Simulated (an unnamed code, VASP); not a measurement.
# CaS (Oldhamite) in two plane-wave programs

Aim: how closely do two programs agree when they are given the same cell, functional and k mesh? The cell comes out of the VASP series on this material, whose earlier steps may have relaxed, scaled or displaced it; both programs get it as it stands.

Method: plane waves, with VASP 6.6.1 beside it; relaxation of cell and atoms at LDA, in the unnamed code.

## (1) Starting point

The structure is cubic, space group Fm-3m (No. 225). The conventional cell has a = 5.571 Å, b = 5.571 Å, c = 5.571 Å, α = 90.00°, β = 90.00°, γ = 90.00°. Ca has 6 S at 2.79 Å nearest. Nearest to S lie 6 Ca at 2.79 Å. Farther neighbours and most contacts between anions are not listed.

As a file:

```xyz
2
Lattice="0.0000 2.7856 2.7856 2.7856 0.0000 2.7856 2.7856 2.7856 0.0000" Properties=species:S:1:pos:R:3 pbc="T T T"
Ca    0.0000    0.0000    0.0000
S     2.7856    2.7856    2.7856
```

## (2) VASP: relaxation of cell and atoms, LDA

The relaxed volume is the usual yardstick between codes: its relative difference is about their pressure difference at one cell divided by the bulk modulus.

Lines of VASP's logs that name or quote its potential files are left out.

INCAR reads:

```
SYSTEM = CaS
PREC = Accurate
ENCUT = 450
EDIFF = 1E-06
NELM = 100
ISMEAR = 0
SIGMA = 0.03
LREAL = .FALSE.
ALGO = Normal
GGA = CA
NBANDS = 14
LORBIT = 11
LWAVE = .FALSE.
LCHARG = .FALSE.
KPAR = 4
IBRION = 2
NSW = 50
ISIF = 3
EDIFFG = -0.006
```

POSCAR reads:

```
CaS
1.0
    0.0000000000      2.7855856027      2.7855856027
    2.7855856027      0.0000000000      2.7855856027
    2.7855856027      2.7855856027      0.0000000000
Ca S
1 1
Direct
    0.0000000000      0.0000000000      0.0000000000
    0.5000000000      0.5000000000      0.5000000000
```

KPOINTS reads:

```
Automatic mesh
0
Gamma
6 6 6
0 0 0
```

The projector-augmented-wave data sets are Ca_sv and S (LDA family, release 64).

Command:

```
mpirun -np 4 vasp_std
```

Numbers of over 12 decimals in the logs are rounded to 6 here.

Log:

```text
[banner, memory and clock lines left out]
running    4 mpi-ranks, on    1 nodes
 distrk:  each k-point on    1 cores,    4 groups
 distr:  one band on    1 cores,    1 groups

 POSCAR found type information on POSCAR CaS
 POSCAR found :  2 types and       2 ions
 LDA part: xc-table for (Slater(with rela. corr.)+CA(PZ))
 , standard interpolation
 POSCAR, INCAR and KPOINTS ok, starting setup
 FFT: planning ... GRIDC
 FFT: planning ... GRID_SOFT
 FFT: planning ... GRID
 WAVECAR not read
 entering main loop
       N       E                     dE             d eps       ncg     rms          rms(c)
DAV:   1     0.988759148556E+02    0.98876E+02   -0.70703E+03   448   0.961E+02
DAV:   2    -0.749984202644E+01   -0.10638E+03   -0.10018E+03   544   0.250E+02
DAV:   3    -0.115292100866E+02   -0.40294E+01   -0.39895E+01   618   0.472E+01
DAV:   4    -0.117250769554E+02   -0.19587E+00   -0.19576E+00   642   0.906E+00
DAV:   5    -0.117267136806E+02   -0.16367E-02   -0.16367E-02   600   0.928E-01    0.526E+00
DAV:   6    -0.114674608520E+02    0.25925E+00   -0.43260E-01   514   0.337E+00    0.348E+00
DAV:   7    -0.114356568908E+02    0.31804E-01   -0.90095E-02   614   0.199E+00    0.165E+00
DAV:   8    -0.114323866601E+02    0.32702E-02   -0.11491E-02   556   0.103E+00    0.195E-01
DAV:   9    -0.114321642286E+02    0.22243E-03   -0.83220E-04   558   0.291E-01    0.711E-02
DAV:  10    -0.114321929108E+02   -0.28682E-04   -0.16369E-04   674   0.987E-02    0.181E-02
DAV:  11    -0.114321962141E+02   -0.33033E-05   -0.13324E-05   520   0.388E-02    0.418E-03
DAV:  12    -0.114321963235E+02   -0.10935E-06   -0.29521E-07   296   0.478E-03
   1 F= -.11432196E+02 E0= -.11432196E+02  d E =-.114322E+02
 curvature:   0.00 expect dE= 0.000E+00 dE for cont linesearch  0.000E+00
 trial: gam= 0.00000 g(F)=  0.679E-60 g(S)=  0.353E-07 ort = 0.000E+00 (trialstep = 0.100E+01)
 search vector abs. value=  0.354E-07
 reached required accuracy - stopping structural energy minimisation
```

From OUTCAR (step 2):

```text
ion  position               nearest neighbor table
   1  0.000  0.000  0.000-   2 2.79   2 2.79   2 2.79   2 2.79   2 2.79   2 2.79
   2  0.500  0.500  0.500-   1 2.79   1 2.79   1 2.79   1 2.79   1 2.79   1 2.79

  LATTYP: Found a face centered cubic cell.
 ALAT       =     5.5711712054

 Subroutine GETGRP returns: Found 48 space group operations
 (whereof 48 operations were pure point group operations)

The static configuration has the point symmetry O_h .

 Found     16 irreducible k-points:

   k-points           NKPTS =     16   k-points in BZ     NKDIM =     16   number of bands    NBANDS=     14

   dimension x,y,z NGX =    28 NGY =   28 NGZ =   28
   dimension x,y,z NGXF=    56 NGYF=   56 NGZF=   56

   ENCUT  =  450.0 eV  33.07 Ry    5.75 a.u.   6.81  6.81  6.81*2*pi/ulx,y,z

   NELECT =      16.0000    total number of electrons

 k-points in reciprocal lattice and weights: Automatic mesh
   0.00000000  0.00000000  0.00000000       0.005
   0.16666667  0.00000000  0.00000000       0.037
   0.33333333  0.00000000  0.00000000       0.037
   0.50000000  0.00000000  0.00000000       0.019
   0.16666667  0.16666667  0.00000000       0.028
   0.33333333  0.16666667  0.00000000       0.111
   0.50000000  0.16666667  0.00000000       0.111
  -0.33333333  0.16666667  0.00000000       0.111
  -0.16666667  0.16666667  0.00000000       0.056
[...]
-0.33333333  0.33333333  0.16666667       0.111
  -0.33333333  0.50000000  0.16666667       0.056

 average (electrostatic) potential at core
       1 -44.4041       2 -87.0041

 E-fermi :   3.1936

 k-point     1 :       0.0000    0.0000    0.0000
  band No.  band energies     occupation
    ...
      4     -16.7596      2.00000
      5      -8.4666      2.00000
      6       3.0540      2.00000
      7       3.0540      2.00000
      8       3.0540      2.00000
      9       6.9882      0.00000
     10       6.9882      0.00000
     11       6.9882      0.00000
     12       7.3623      0.00000
     13       7.6904      0.00000
    ...

 k-point     2 :       0.1667    0.0000    0.0000
  band No.  band energies     occupation
    ...
      4     -16.7641      2.00000
      5      -8.2400      2.00000
      6       1.8984      2.00000
      7       2.6156      2.00000
      8       2.6156      2.00000
      9       7.0534      0.00000
     10       7.4188      0.00000
     11       7.4188      0.00000
     12       8.4906      0.00000
     13       8.4906      0.00000
    ...

 k-point     3 :       0.3333    0.0000    0.0000
  band No.  band energies     occupation
    ...
      4     -16.7731      2.00000
      5      -7.7459      2.00000
      6       0.3061      2.00000
      7       1.9714      2.00000
      8       1.9714      2.00000
      9       7.4592      0.00000
     10       8.4484      0.00000
     11       8.4484      0.00000
     12       9.8983      0.00000
     13      10.1812      0.00000
    ...

  Total        0.0006984      0.0006984      0.0006984     -0.0000000     -0.0000000      0.0000000
  in kB        0.0258826      0.0258826      0.0258826     -0.0000000     -0.0000000      0.0000000
  external PRESSURE =       0.0258826 kB  Pullay stress =       0.0000000 kB

  energy-cutoff  :      450.00
  volume of cell :       43.23
      direct lattice vectors                 reciprocal lattice vectors
     0.000000000  2.785585603  2.785585603    -0.179495471  0.179495471  0.179495471
     2.785585603  0.000000000  2.785585603     0.179495471 -0.179495471  0.179495471
     2.785585603  2.785585603  0.000000000     0.179495471  0.179495471 -0.179495471

 POSITION                                       TOTAL-FORCE (eV/Angst)
 -----------------------------------------------------------------------------------
      0.00000      0.00000      0.00000         0.000000     -0.000000     -0.000000
      2.78559      2.78559      2.78559         0.000000      0.000000      0.000000
 -----------------------------------------------------------------------------------
    total drift:                                0.000000      0.000000      0.000000

  FREE ENERGIE OF THE ION-ELECTRON SYSTEM (eV)
  ---------------------------------------------------
  free  energy   TOTEN  =       -11.4321963235 eV

  energy  without entropy=      -11.4321963235  energy(sigma->0) =      -11.43219632

 reached required accuracy - stopping structural energy minimisation

 total charge
# of ion       s       p       d       tot
------------------------------------------
    1        2.037   5.857   0.283   8.176
    2        1.315   2.477   0.000   3.792
--------------------------------------------------
tot          3.352   8.334   0.283  11.968

[... 3 further parts left out ...]
```

The run keeps the 48 symmetry operations of its start, so it cannot find a distortion of lower symmetry.

## (3) the unnamed code: relaxation of cell and atoms, LDA

The unnamed code runs on its default PAW (the set named soft_2) files.

The same cell, functional (in two slightly different forms), mesh and smearing now go to the unnamed code, which takes its cutoff from its data sets.

input.yaml reads:

```yaml
crystal:
  lattice:
    - [0.0, 2.7855856027, 2.7855856027]
    - [2.7855856027, 0.0, 2.7855856027]
    - [2.7855856027, 2.7855856027, 0.0]
  atoms:
    - { symbol: Ca, position: [0.0, 0.0, 0.0] }
    - { symbol: S, position: [0.5, 0.5, 0.5] }
hamiltonian:
  xc: lda
  pseudopotentials: { kind: paw }
kpoints:
  mp_grid: { grid: [6, 6, 6] }
scf:
  occupations: { method: gaussian, width: 0.03 }
relax:
  f_tol: 0.01
  max_steps: 60
  cell: { stress_tol: 0.05 }
output:
  forces: true
  stress: true
  write_density: true
  write_potential: true
  elf: true
  volumetric_format: npy
```

Command:

```
dft run input.yaml --threads 4 --pin off --max-ram 9216MiB --backend cpu --events-out ev --progress --plain --runs-dir out
```

Log:

```text
Engine: dft, aarch64-unknown-linux-gnu
Pseudopotentials: kind: paw
Pseudopotential: Ca, paw, valence charge 10, recommended cutoff 420 eV (normal), Ca.paw
Pseudopotential: S, paw, valence charge 6, recommended cutoff 420 eV (normal), S.paw
Functional definition: SPW92
  exchange = slater_x
  correlation = pw_c
Crystal: 2 atoms, lattice volume = 43.229 Å³
Basis set: ecut = 420 eV, 869 PW (Γ)
Bands: 12, of which v1, the nominal top of the filled ones, is band 8 counted from 1 (7 counted from 0)
Symmetry: 48 space group operations
Space group: Fm-3m (ITA 225), of the structure as read, at distance tolerance 3.5e-5 Å
k-points: 16 of 216
Non-local potential: Ca, projectors of the file, l = 0: 3, l = 1: 2, l = 2: 2
Non-local potential: S, projectors of the file, l = 0: 2, l = 1: 2, l = 2: 2
PAW form: soft (Blöchl's): semilocal exchange-correlation on the pseudo side does not see the compensation charge
PAW frozen core: Ca, regenerated for the run's functional, and the local potential with it (the file was generated under x = pbe(κ = 0.804, μ = 0.219515), c = pbe(β = 0.066725))
PAW frozen core: S, regenerated for the run's functional, and the local potential with it (the file was generated under x = pbe(κ = 0.804, μ = 0.219515), c = pbe(β = 0.066725))
PAW one-centre angular grid: Ca, 110 points (default); XC on 64 Gauss nodes
PAW one-centre angular grid: S, 110 points (default); XC on 64 Gauss nodes
Initial density: superposition of atomic densities (neutral atoms: chi_scale 0, normalization atom), corrected by the library's trained network
Initial wavefunctions: pseudopotential atomic-orbital guess
Functional: x = slater, c = lda
SCF iter   1: F=—  HF=-2646.703881 eV  |F-HF|=—  |Δ(HF+E_count)|=         —  Δρ=5.85e-3  dr2=1.39e-2  ethr=1.77e-3  ⟨swp⟩=7.0  Hψ=1355  notcnv=0
preconditioner: auto → none  [insulator: Δε(μ)=1.898 eV  Ē_g=16.206 eV  σ=0.030 eV  W_gap=1.00  n_scr=14 (ndim 8)  ℏωp=21.1 eV  f_vac=0.000  D(μ)=0.00/eV (n_scr^D=0)  ε∞_Penn≈2.7]
SCF iter   2: F=—  HF=-2646.699756 eV  |F-HF|=—  |Δ(HF+E_count)|=   4.12e-3  Δρ=2.64e-3  dr2=1.36e-3  ethr=8.72e-5  ⟨swp⟩=2.4  Hψ=423  notcnv=0
SCF iter   3: F=—  HF=-2646.699467 eV  |F-HF|=—  |Δ(HF+E_count)|=   2.89e-4  Δρ=9.04e-4  dr2=2.47e-4  ethr=8.52e-6  ⟨swp⟩=2.5  Hψ=336  notcnv=0
SCF iter   4: F=—  HF=-2646.699412 eV  |F-HF|=—  |Δ(HF+E_count)|=   5.45e-5  Δρ=1.34e-4  dr2=6.40e-6  ethr=1.54e-6  ⟨swp⟩=2.0  Hψ=239  notcnv=0
SCF iter   5: F=—  HF=-2646.699409 eV  |F-HF|=—  |Δ(HF+E_count)|=   2.98e-6  Δρ=1.84e-5  dr2=4.41e-8  ethr=4.00e-8  ⟨swp⟩=2.0  Hψ=255  notcnv=0
SCF iter   6: F=-2646.699409 eV  HF=-2646.699409 eV  |F-HF|=1.70e-9  |Δ(HF+E_count)|=   1.02e-8  Δρ=2.72e-6  dr2=2.43e-9  ethr=2.76e-10  ⟨swp⟩=5.4  Hψ=1027  notcnv=0
SCF 1 converged in 6 iterations: F = -2646.699409 eV  dr2 = 2.43e-9
  greatest PAW one-centre occupation: 0.996 electrons in one spin orbital (limit 2), on the Ca atom at site 0 (counted from 0), in its partial waves of l = 0
relax step   1: F+E_penalty+E_count = -2646.69940938 eV  Δ(F+E_penalty+E_count) = +0.000e0 eV  max|allowed force component| = 1.446e-29 eV/Å  Δτ_max = 0.0000 Å  P = -0.245 GPa  Ω = 43.229 Å³  (6 SCF iters, dr2 threshold 1.00e-7 eV, accepted)
[...]
relax step   2: F+E_penalty+E_count = -2646.69949544 eV  Δ(F+E_penalty+E_count) = -8.606e-5 eV  max|allowed force component| = 6.008e-31 eV/Å  Δτ_max = 0.0000 Å  P = +0.153 GPa  Ω = 42.975 Å³  energy of the carried Pulay correction = +1.144e-5 eV  (4 SCF iters, dr2 threshold 1.50e-7 eV, accepted)
[...]
relax step   3: F+E_penalty+E_count = -2646.69953728 eV  Δ(F+E_penalty+E_count) = -4.184e-5 eV  max|allowed force component| = 7.149e-31 eV/Å  Δτ_max = 0.0000 Å  P = -0.001 GPa  Ω = 43.073 Å³  energy of the carried Pulay correction = +7.050e-6 eV  (4 SCF iters, dr2 threshold 5.86e-8 eV, accepted)
[...]
relax step   4: F+E_penalty+E_count = -2646.69953076 eV  Δ(F+E_penalty+E_count) = +6.523e-6 eV  max|allowed force component| = 2.597e-30 eV/Å  Δτ_max = 0.0000 Å  P = -0.001 GPa  Ω = 43.073 Å³  stress off target by 1.06e-3 GPa  SCF on the basis re-selected at this cell (its energy is not comparable with the rows above)  (7 SCF iters)
basis re-selected at this cell: Δ(F+E_penalty+E_count) = +6.523e-6 eV, ΔP = -0.000 GPa vs the last step (what re-selecting the basis moved, of the pressure what is left beyond the Pulay correction that the steps carried, after the strain that the cell walked since its last selection, with what the two solves' SCF thresholds leave and, on support functions, any second-order correction that the steps lacked; it is no m [...]
SCF converged after 7 iterations
Free energy (F): -2646.699531 eV
Harris-Foulkes:  -2646.699531 eV  (|F-HF|=5.46e-12)
Internal energy: -2646.699531 eV  (E = F + TS)
E sigma→0 (E₀):  -2646.699531 eV
Fermi energy:    7.478016 eV
--- Per-component energies (eV) ---
  E_band       = -124.380038
  E_kinetic    = 387.860777
  E_local      = -796.483145  (includes V_loc(G=0)·N_el)
  E_nonlocal   = 96.258579
  E_hartree    = 260.012116
  E_xc         = -233.624001
  E_vxc        = -260.543724  (∫ρ·V_xc dr)
  E_paw        = -1385.157198  (= ΣΔE_a)
  E_vpaw       = -71.496746  (= ΣTr[D̂ρ^β])
  E_aug_tail   = -0.000003  (compensation charges beyond the density's cutoff)
  E_ewald      = -976.003019
  E_core_change = 0.436363  (= ΣΔE_core)
  E_smearing   = -0.000000  (= −TS)
  E_closure    = 0.000000  (closes the sum)
  Σ components = -2646.699531   (vs F -2646.699531, Δ=0.00e0)
--- Forces (eV/Å), atoms counted from 1 ---
  atom   1  Ca    -0.00000000     0.00000000     0.00000000
  atom   2  S      0.00000000    -0.00000000     0.00000000
  max |Σ_I F_I| component: 4.80e-30 eV/Å
--- Stress (GPa, compression-positive) ---
       -0.001063      -0.000000      -0.000000
        0.000000      -0.001063      -0.000000
       -0.000000      -0.000000      -0.001063
  P = ⅓ Tr σ = -0.0011 GPa (-0.011 kbar)
--- Band table (eV; the first three rows and the last of 16) ---
  k-point 0: bands = [... 4 lower, -5.0513, 6.4914, 6.4914, 6.4914, 10.4280, 10.4280, 10.4280, 10.8161]
  k-point 1: bands = [... 4 lower, -4.8248, 5.3333, 6.0535, 6.0535, 10.4934, 10.8585, 10.8585, 11.9264]
  k-point 2: bands = [... 4 lower, -4.3307, 3.7378, 5.4098, 5.4098, 10.8969, 11.8899, 11.8899, 13.3529]
  k-point 15: bands = [... 4 lower, -4.2205, 4.2495, 4.9379, 4.9470, 9.9366, 12.3907, 12.4152, 13.1568]
--- Relaxed structure (3 steps of the walk, 3 accepted, 1 SCFs on fresh bases) ---
  F+E_penalty+E_count = -2646.69953076 eV   max|allowed force component| = 2.597e-30 eV/Å   (the final SCF, on the basis selected at the relaxed cell)
  cell:  # Å, volume = 43.0725 Å³
    - [0, 2.782211, 2.782211]
    - [2.782211, 0, 2.782211]
    - [2.782211, 2.782211, 0]
  atoms:
    - { symbol: Ca, position: [0, 0, 0] }
    - { symbol: S, position: [0.5, 0.5, 0.5] }
```

The job ended after 1.1 s (4 threads of Arm Neoverse V1, shared host; peak memory 0.29 GiB).

## (4) Comparison

Known differences besides the PAW data sets themselves: the two LDA forms differ slightly; both relaxations stop at a tolerance, which leaves soft axes loose, and VASP keeps its plane-wave basis; the cutoff is 420 eV in the unnamed code and 450 eV in VASP; the unnamed code makes its cores anew for this functional, VASP keeps those of its LDA data sets; the unnamed code adds a Pulay correction to the stress that steers its cell, VASP none. Total energies have different zeros and are not compared.

Both answers:

| quantity | unnamed code | VASP | difference |
| --- | --- | --- | --- |
| volume (Å³) | 43.07 | 43.23 | -0.36 % |
| edge a after relaxation, in the typed setting (Å) | 3.935 | 3.939 | -0.12 % |

The walks stopped with 0.00 GPa left in the unnamed code and 0.00 GPa in VASP; each walk ends within a tolerance, so the volume difference is uncertain by about these residues over the bulk modulus, most in soft cells.

## (5) Summary of results

| Property | Result |
| --- | --- |
| difference in volume (relaxation of cell and atoms, LDA) | -0.36 % |

The difference in volume is -0.36 % (relaxation of cell and atoms, LDA), within the 1.2 % picked in this series as the mark of a large difference, as far as the stopping tolerances let one tell. How closely two codes agree says nothing of how well the functional describes the real material.

[Lines on the potential files, build, host, timing and source positions are cut from VASP's logs without a mark.]

[Logs are printed without paths, hosts, clocks, repeated set-up lines and the standing remarks that a program may print on its own settings, such as how far it seeks lower states.]

[Hosts, paths, dates, database ids (printed as entryN), source tags and the programs' standing remarks are cut or masked in the printed files.]
